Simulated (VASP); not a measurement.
Write the native input for VASP 6.6.1 that does the following.

```yaml
Task: work function
Functional: PBE
Potentials_or_basis: VASP PAW PBE potentials, release 64 (Sr_sv, Bi_d)
Cutoff: 520 eV
k_mesh: 6 × 6 × 1
Occupations: gaussian, width 0.05 eV
Spin: no spin polarisation
Dipole_correction: yes
Further_INCAR_settings: ALGO = Normal; EDIFF = 1e-06
```

The structure of Sr2Bi lies in POSCAR:

```
Sr2Bi
1.0
    5.0100000000      0.0000000000      0.0000000000
    0.0000000000      5.0100000000      0.0000000000
    0.0000000000      0.0000000000     29.8865600000
Sr Bi
8 4
Direct
    0.0000000000      0.0000000000      0.2509489215
    0.0000000000      0.5000000000      0.3521074356
    0.5000000000      0.0000000000      0.3521074356
    0.0000000000      0.0000000000      0.4532659496
    0.5000000000      0.5000000000      0.5467340504
    0.5000000000      0.0000000000      0.6478925644
    0.0000000000      0.5000000000      0.6478925644
    0.5000000000      0.5000000000      0.7490510785
    0.5000000000      0.5000000000      0.2704707400
    0.5000000000      0.5000000000      0.4337441311
    0.0000000000      0.0000000000      0.5662558689
    0.0000000000      0.0000000000      0.7295292600
```

The cell isn't the ideal one: the (0 0 1) slab of Sr2Bi, cut from the database cell, not relaxed.

The input as run:

INCAR

```
PREC = Accurate
ENCUT = 520
EDIFF = 1E-6
ISMEAR = 0
SIGMA = 0.05
LREAL = F
LASPH = T
NELM = 60
ALGO = Normal
ISIF = 2
LWAVE = F
LCHARG = T
LDIPOL = T
IDIPOL = 3
DIPOL = 0.5 0.5 0.500
GGA = PE
LELF = T
LVHAR = T
LVACPOTAV = T
```

KPOINTS

```
Automatic mesh
0
Gamma
  6 6 1
```

Potentials or basis: VASP PAW PBE potentials, release 64 (Sr_sv, Bi_d).

Command:

```bash
$ cat potpaw_PBE.64/Sr_sv/POTCAR potpaw_PBE.64/Bi_d/POTCAR > POTCAR
$ mpirun -np 1 vasp_std > vasp.out
```

Results of the run:

| Property | Result |
| --- | --- |
| Largest force | 0.412 eV/Å |
| Band gap on the k mesh | 0.11 eV, indirect (least direct gap 0.13 eV) |
| Ionisation potential of the upper face | 2.18 eV |

Caveat: spin-orbit coupling is left out, which as a rule narrows the gap of such compounds by several tenths of an eV.

Wall time 22 min on 1 thread of Intel(R) Xeon(R) 6975P-C (Granite Rapids), with other jobs on the host, peak memory 0.96 GiB.
